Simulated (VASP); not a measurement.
# LiMg (P-6m2) in VASP: further runs

One crystal, LiMg, is run at these levels: LDA; tasks: single point.

Everything below comes from runs of VASP 6.6.1. Logs are shortened: lines on timing, memory, paths and dates and some standing lists are left out, and cuts for length are marked.

**1. The cell of the first run**

Symmetry: P-6m2, No. 187, hexagonal system. Conventional cell: a = 3.015 Å, b = 3.015 Å, c = 4.875 Å, α = 90.00°, β = 90.00°, γ = 120.00°. Around Li (site symmetry -6m2) lie 6 Mg at 3.00 Å and 6 Li at 3.02 Å. Mg (site symmetry -6m2) is surrounded by 6 Li at 3.00 Å and 6 Mg at 3.02 Å.

The cell comes from a database or a generator and needn't be the stable form of this composition.

**2. Single point, LDA (strain -0.030 along x and y, -0.030 along z, atoms carried along)**

Contents of INCAR:

```
PREC = Accurate
ENCUT = 520
EDIFF = 1E-6
ISMEAR = 0
SIGMA = 0.15
LREAL = False
LASPH = True
NELM = 100
ALGO = Normal
ISIF = 2
LWAVE = False
LCHARG = True
LELF = True
LVHAR = True
NBANDS = 10
```

Contents of KPOINTS:

```
Automatic mesh
0
Gamma
  18 18 10
```

Contents of POSCAR:

```
LiMg
1.0
    3.0152425919      0.0000000000      0.0000000000
   -1.5076212959      2.6112766832      0.0000000000
    0.0000000000      0.0000000000      4.8747036496
Li Mg
1 1
Direct
    0.0000000000      0.0000000000      0.0000000000
    0.6666666667      0.3333333333      0.5000000000
```

Potentials or basis: VASP PAW LDA potentials, release 64 (Li_sv, Mg).

Run with:

```sh
cat potpaw_LDA.64/Li_sv/POTCAR potpaw_LDA.64/Mg/POTCAR > POTCAR
mpirun -np 1 vasp_std > vasp.out
```

OUTCAR:

```text
PREC = Accurate
   ENCUT = 520
   EDIFF = 1E-6
   ISMEAR = 0
   LREAL = False
   LASPH = True
   NELM = 100
   ISIF = 2

 ion  position               nearest neighbor table
   1  0.000  0.000  0.000-   2 3.00   2 3.00   2 3.00   2 3.00   2 3.00   2 3.00
   2  0.667  0.333  0.500-   1 3.00   1 3.00   1 3.00   1 3.00   1 3.00   1 3.00

  LATTYP: Found a hexagonal cell.
 ALAT       =     3.0152425919
 C/A-ratio  =     1.6166870496

  Lattice vectors:

 A1 = (   3.0152425919,   0.0000000000,   0.0000000000)
 A2 = (  -1.5076212959,   2.6112766832,   0.0000000000)
 A3 = (   0.0000000000,   0.0000000000,   4.8747036496)

Analysis of symmetry for initial positions (statically):
=====================================================================
 Subroutine PRICEL returns:
 Original cell was already a primitive cell.

 Routine SETGRP: Setting up the symmetry group for a
 hexagonal supercell.

 Subroutine GETGRP returns: Found 12 space group operations
 (whereof 12 operations were pure point group operations)
 out of a pool of 24 trial point group operations.

The static configuration has the point symmetry D_3h.

Analysis of symmetry for dynamics (positions and initial velocities):
=====================================================================
 Subroutine PRICEL returns:
 Original cell was already a primitive cell.

 Routine SETGRP: Setting up the symmetry group for a
 hexagonal supercell.

 Subroutine GETGRP returns: Found 12 space group operations
 (whereof 12 operations were pure point group operations)
 out of a pool of 24 trial point group operations.

The dynamic configuration has the point symmetry D_3h.

 Subroutine INISYM returns: Found 12 space group operations
 (whereof 12 operations are pure point group operations),
 and found     1 'primitive' translations

----------------------------------------------------------------------------------------

                                     Primitive cell

  volume of cell :      38.3816

  direct lattice vectors                    reciprocal lattice vectors
     3.015242592  0.000000000  0.000000000     0.331648274  0.191477220  0.000000000
    -1.507621296  2.611276683  0.000000000     0.000000000  0.382954440  0.000000000
     0.000000000  0.000000000  4.874703650     0.000000000  0.000000000  0.205140676

  length of vectors
     3.015242592  3.015242592  4.874703650     0.382954440  0.382954440  0.205140676

  position of ions in fractional coordinates (direct lattice)
     0.000000000  0.000000000  0.000000000
     0.666666667  0.333333333  0.500000000

  ion indices of the primitive-cell ions
   primitive index   ion index
                 1           1
                 2           2

----------------------------------------------------------------------------------------

 KPOINTS: Automatic mesh

Automatic generation of k-mesh.
 Grid dimensions read from file:
 generate k-points for:   18   18   10

 Generating k-lattice:

  Cartesian coordinates                     Fractional coordinates (reciprocal lattice)
     0.018424904  0.010637623  0.000000000     0.055555556 -0.000000000  0.000000000
     0.000000000  0.021275247  0.000000000     0.000000000  0.055555556  0.000000000
     0.000000000  0.000000000  0.020514068     0.000000000  0.000000000  0.100000000

  Length of vectors
     0.021275247  0.021275247  0.020514068

  Shift w.r.t. Gamma in fractional coordinates (k-lattice)
     0.000000000  0.000000000  0.000000000

 Subroutine IBZKPT returns following result:
 ===========================================

 Found    222 irreducible k-points:

 Following reciprocal coordinates:
            Coordinates               Weight
  0.000000  0.000000  0.000000      1.000000
  0.055556  0.000000  0.000000      6.000000
  0.111111  0.000000  0.000000      6.000000
  0.166667  0.000000  0.000000      6.000000
  0.222222  0.000000  0.000000      6.000000
  0.277778  0.000000  0.000000      6.000000
[... 16 lines left out ...]
  0.333333  0.111111  0.000000     12.000000
  0.388889  0.111111  0.000000     12.000000
 [... further k-points ...]
   k-points           NKPTS =    222   k-points in BZ     NKDIM =    222   number of bands    NBANDS=     10
   number of dos      NEDOS =    301   number of ions     NIONS =      2
   total plane-waves  NPLWV =  20736
   dimension x,y,z NGX =    24 NGY =   24 NGZ =   36
   dimension x,y,z NGXF=    48 NGYF=   48 NGZF=   72
   ions per type =               1   1
   NGX,Y,Z   is equivalent  to a cutoff of  13.23, 13.23, 12.28 a.u.
   NGXF,Y,Z  is equivalent  to a cutoff of  26.46, 26.46, 24.55 a.u.
 SYSTEM =  unknown system
   PREC   = accura    normal or accurate (medium, high low for compatibility)
   ISTART =      0    job   : 0-new  1-cont  2-samecut
   ICHARG =      2    charge: 1-file 2-atom 10-const
   ISPIN  =      1    spin polarized calculation?
   LNONCOLLINEAR =      F non collinear calculations
   LSORBIT =      F    spin-orbit coupling
   LASPH  =      T    aspherical Exc in radial PAW
   ENCUT  =  520.0 eV  38.22 Ry    6.18 a.u.   5.61  5.61  9.06*2*pi/ulx,y,z
   NELM   =    100;   NELMIN=  2; NELMDL= -5     # of ELM steps
   EDIFF  = 0.1E-05   stopping-criterion for ELM
   LREAL  =      F    real-space projection
   EDIFFG = 0.1E-04   stopping-criterion for IOM
   NSW    =      0    number of steps for IOM
   IBRION =     -1    ionic relax: 0-MD 1-quasi-New 2-CG
   NFREE  =      0    steps in history (QN), initial steepest desc. (CG)
   ISIF   =      2    stress and relaxation
   ISYM   =      2    0-nonsym 1-usesym 2-fastsym
   POTIM  = 0.5000    time-step for ionic-motion
   TEBEG  =    0.0;   TEEND  =   0.0 temperature during run
   PSTRESS=    0.0 pullay stress
   NELECT =       5.0000    total number of electrons
   NUPDOWN=      -1.0000    fix difference up-down
   EMIN   =  10.00;   EMAX   =-10.00  energy-range for DOS
   EFERMI =   0.00;   METHOD = LEGACY
   ISMEAR =     0;   SIGMA  =   0.15  broadening in eV -4-tet -1-fermi 0-gaus
   EFERMI_NEDOS =   21; number of points for ismear=-14 and -15
   IALGO  =     38    algorithm
   IMIX   =      4    mixing-type and parameters
     AMIX     =   0.40;   BMIX     =  1.00
     AMIX_MAG =   1.60;   BMIX_MAG =  1.00
  volume/ion in A,a.u.               =      19.19       129.51
  Fermi-wavevector in a.u.,A,eV,Ry     =   0.829896  1.568276  9.370706  0.688727
  Thomas-Fermi vector in A             =   1.942521
   LORBIT       =      0    0 simple, 1 ext, 2 COOP (PROOUT), +10 PAW based schemes
   GGA     = CA    functional components
   LHFCALC =     F    Hartree Fock is set to
   AEXX    =    0.0000 exact exchange contribution
   IVDW    =     0    specifies the selected vdW correction
   LEPSILON=     F    determine dielectric tensor
   LRPA    =     F    only Hartree local field effects (RPA)
 non-spin polarized calculation
 Gauss-broadening in eV      SIGMA  =   0.15
  energy-cutoff  :      520.00
  volume of cell :       38.38
 maximum number of plane-waves:      1053
 NGX is ok and might be reduce to    24
   NGX = 11   NGY = 11   NGZ = 19

 number of electron       4.9999998 magnetization

 Free energy of the ion-electron system (eV)
  ---------------------------------------------------
  ext. energy  EPLUGINS =         0.00000000
  ---------------------------------------------------
  free energy    TOTEN  =        -3.93608790 eV

  energy without entropy =       -3.92457170  energy(sigma->0) =       -3.93032980

 E-fermi :   2.0096     XC(G=0):  -8.3306

 val. band max:        2.0065313866   @ k =   0.4444   0.0556   0.4000
 cond. band min:       2.0149469039   @ k =   0.3889   0.1667   0.0000
 fundamental gap:      0.0084155172
 Fermi energy:         2.0096016509

 k-point     1 :       0.0000    0.0000    0.0000
  band No.  band energies     occupation
      1     -43.3350      2.00000
      2      -3.9878      2.00000
      3       1.1007      2.00000
      4       3.3654      0.00000
      5      14.0662      0.00000
      6      14.0662      0.00000
      7      16.1195      0.00000
      8      16.1195      0.00000
      9      17.0396      0.00000
     10      17.7978      0.00000

 k-point     2 :       0.0556    0.0000    0.0000
  band No.  band energies     occupation
      1     -43.3346      2.00000
      2      -3.9241      2.00000
      3       1.1642      2.00000
      4       3.4032      0.00000
      5      13.2875      0.00000
      6      13.6947      0.00000
      7      15.6144      0.00000
      8      16.5171      0.00000
      9      17.4303      0.00000
     10      17.7147      0.00000

 k-point     3 :       0.1111    0.0000    0.0000
  band No.  band energies     occupation
      1     -43.3331      2.00000
      2      -3.7331      2.00000
      3       1.3547      2.00000
      4       3.5156      0.00000
      5      11.7330      0.00000
      6      13.0040      0.00000
      7      14.9596      0.00000
      8      16.5919      0.00000
      9      17.0018      0.00000
     10      17.0458      0.00000

 k-point     4 :       0.1667    0.0000    0.0000
  band No.  band energies     occupation
      1     -43.3309      2.00000
      2      -3.4160      2.00000
      3       1.6720      1.99854
      4       3.6941      0.00000
      5      10.0726      0.00000
      6      12.3115      0.00000
      7      14.1038      0.00000
      8      15.3821      0.00000
      9      15.7822      0.00000
     10      16.9528      0.00000

 k-point     5 :       0.2222    0.0000    0.0000
  band No.  band energies     occupation
      1     -43.3283      2.00000
      2      -2.9748      2.00000
      3       2.1159      0.31612
      4       3.9134      0.00000
      5       8.4944      0.00000
      6      11.6956      0.00000
      7      13.0771      0.00000
      8      13.6348      0.00000
      9      15.1130      0.00000
     10      16.5777      0.00000

 k-point     6 :       0.2778    0.0000    0.0000
  band No.  band energies     occupation
      1     -43.3254      2.00000
      2      -2.4123      2.00000
      3       2.6856      0.00000
      4       4.0894      0.00000
      5       7.1263      0.00000
      6      11.1798      0.00000
      7      11.9542      0.00000
      8      11.9920      0.00000
      9      14.5689      0.00000
     10      16.1949      0.00000
[... 183 lines left out ...]
 k-point    21 :       0.2222    0.1111    0.0000
  band No.  band energies     occupation
      1     -43.3246      2.00000
      2      -2.2252      2.00000
      3       2.8755      0.00000
      4       4.2089      0.00000
      5       7.1179      0.00000
      6       9.1833      0.00000
      7      12.1015      0.00000
      8      13.0881      0.00000
      9      14.5853      0.00000
     10      14.6546      0.00000

 k-point    22 :       0.2778    0.1111    0.0000
  band No.  band energies     occupation
      1     -43.3221      2.00000
      2      -1.5467      2.00000
      3       3.5684      0.00000
      4       4.1011      0.00000
      5       6.2071      0.00000
      6       8.6622      0.00000
      7      10.5522      0.00000
      8      12.1002      0.00000
      9      14.1153      0.00000
     10      14.2328      0.00000

 k-point    23 :       0.3333    0.1111    0.0000
  band No.  band energies     occupation
      1     -43.3200      2.00000
      2      -0.7573      2.00000
      3       3.3458      0.00000
      4       4.3783      0.00000
      5       6.0902      0.00000
      6       8.2053      0.00000
      7       9.1182      0.00000
      8      11.2901      0.00000
      9      13.7861      0.00000
     10      13.9293      0.00000

 k-point    24 :       0.3889    0.1111    0.0000
  band No.  band energies     occupation
      1     -43.3187      2.00000
      2       0.1258      2.00000
      3       2.2999      0.00620
      4       5.2753      0.00000
      5       6.3763      0.00000
      6       7.8016      0.00000
      7       7.8435      0.00000
      8      10.7522      0.00000
      9      13.5900      0.00000
     10      13.7455      0.00000

 [... further k-points ...]
[... 5 lines left out ...]
  --------------------------------------------------------------------------------------
  -------------------------------------------------------------------------------------
  Total        0.2152122      0.2152122      0.2373286      0.0000000      0.0000000     -0.0000000
  in kB        8.9836753      8.9836753      9.9068903      0.0000000      0.0000000     -0.0000000
  external PRESSURE =       9.2914136 kB  Pullay stress =       0.0000000 kB

 VOLUME and BASIS-vectors are now :
 -----------------------------------------------------------------------------
  energy-cutoff  :      520.00
  volume of cell :       38.38
      direct lattice vectors                 reciprocal lattice vectors
     3.015242592  0.000000000  0.000000000     0.331648274  0.191477220  0.000000000
    -1.507621296  2.611276683  0.000000000     0.000000000  0.382954440  0.000000000
     0.000000000  0.000000000  4.874703650     0.000000000  0.000000000  0.205140676

 POSITION                                       TOTAL-FORCE (eV/Angst)
 -----------------------------------------------------------------------------------
      0.00000      0.00000      0.00000        -0.000000      0.000000      0.000000
      1.50762      0.87043      2.43735         0.000000     -0.000000      0.000000
 -----------------------------------------------------------------------------------
    total drift:                               -0.000000      0.000000     -0.000000

  FREE ENERGIE OF THE ION-ELECTRON SYSTEM (eV)
  ---------------------------------------------------
  free  energy   TOTEN  =        -3.9360878979 eV

  energy  without entropy=       -3.9245717013  energy(sigma->0) =       -3.93032980
```

Run time: 29 s. Hardware: 1 thread of Intel Xeon Platinum 8375C at 2.90GHz (Ice Lake), shared host; peak memory 0.21 GiB.

What came out:

```yaml
Free_energy: -3.9361 eV
Band_gap_on_the_k_mesh: none (metal or under the smearing width)
```

Levels at points of the mesh, in eV from the Fermi level:
```tsv
k point	band 1	band 2	band 3	band 4	band 5	band 6	band 7	band 8
(0.00, 0.00, 0.00)	-45.34	-6.00	-0.91	1.36	12.06	12.06	14.11	14.11
(0.50, 0.00, 0.00)	-45.33	-1.34	-0.69	3.73	4.66	4.87	6.90	8.24
(0.00, 0.00, 0.50)	-45.34	-5.51	-3.08	6.23	8.14	13.16	13.16	13.58
(0.50, 0.00, 0.50)	-45.33	-0.69	0.17	0.44	2.70	9.32	9.77	10.00
```

Caveat: the cutoff is under 1.25 times the usual one of these potentials, so pressure, stress and relaxed cells hold a basis-set (Pulay) error.

**3. Single point, LDA (strain -0.030 along x and y, -0.015 along z, atoms carried along)**

Contents of INCAR:

```
  ALGO = Normal
  EDIFF = 1E-7
  ENCUT = 520
  ISIF = 2
  ISMEAR = 0
  LASPH = T
  LCHARG = F
  LREAL = F
  LWAVE = F
  NBANDS = 10
  NELM = 80
  PREC = Accurate
  SIGMA = 0.15
```

Contents of KPOINTS:

```
k-points
0
Gamma
  18 18 10
```

POSCAR, as its differences from that of step 2:

```diff
@@ -4,3 +4,3 @@
    -1.5076212959      2.6112766832      0.0000000000
-    0.0000000000      0.0000000000      4.8747036496
+    0.0000000000      0.0000000000      4.9500856648
 Li Mg
```

Potentials or basis: VASP PAW LDA potentials, release 64 (Li_sv, Mg).

Run with:

```sh
cat potpaw_LDA.64/Li_sv/POTCAR potpaw_LDA.64/Mg/POTCAR > POTCAR
mpirun -np 1 vasp_std > vasp.out
```

It took 34 s on 1 thread of Intel Xeon Platinum 8375C at 2.90GHz (Ice Lake), shared host; peak memory 0.22 GiB.

It converged, with:

* Free energy: -3.9382 eV
* Band gap on the k mesh: none (metal or under the smearing width)

Levels at points of the mesh, in eV from the Fermi level:
| k point | band 1 | band 2 | band 3 | band 4 | band 5 | band 6 | band 7 | band 8 |
| --- | --- | --- | --- | --- | --- | --- | --- | --- |
| (0.00, 0.00, 0.00) | -45.40 | -5.97 | -0.99 | 1.19 | 12.12 | 12.12 | 14.14 | 14.14 |
| (0.50, 0.00, 0.00) | -45.38 | -1.30 | -0.66 | 3.68 | 4.50 | 4.77 | 6.78 | 8.29 |
| (0.00, 0.00, 0.50) | -45.40 | -5.51 | -3.09 | 5.93 | 7.77 | 13.18 | 13.18 | 13.58 |
| (0.50, 0.00, 0.50) | -45.38 | -0.68 | 0.19 | 0.42 | 2.69 | 9.35 | 9.69 | 9.99 |

Caveat: the cutoff is under 1.25 times the usual one of these potentials, so pressure, stress and relaxed cells hold a basis-set (Pulay) error.

(Continued in part 2 of 2.)
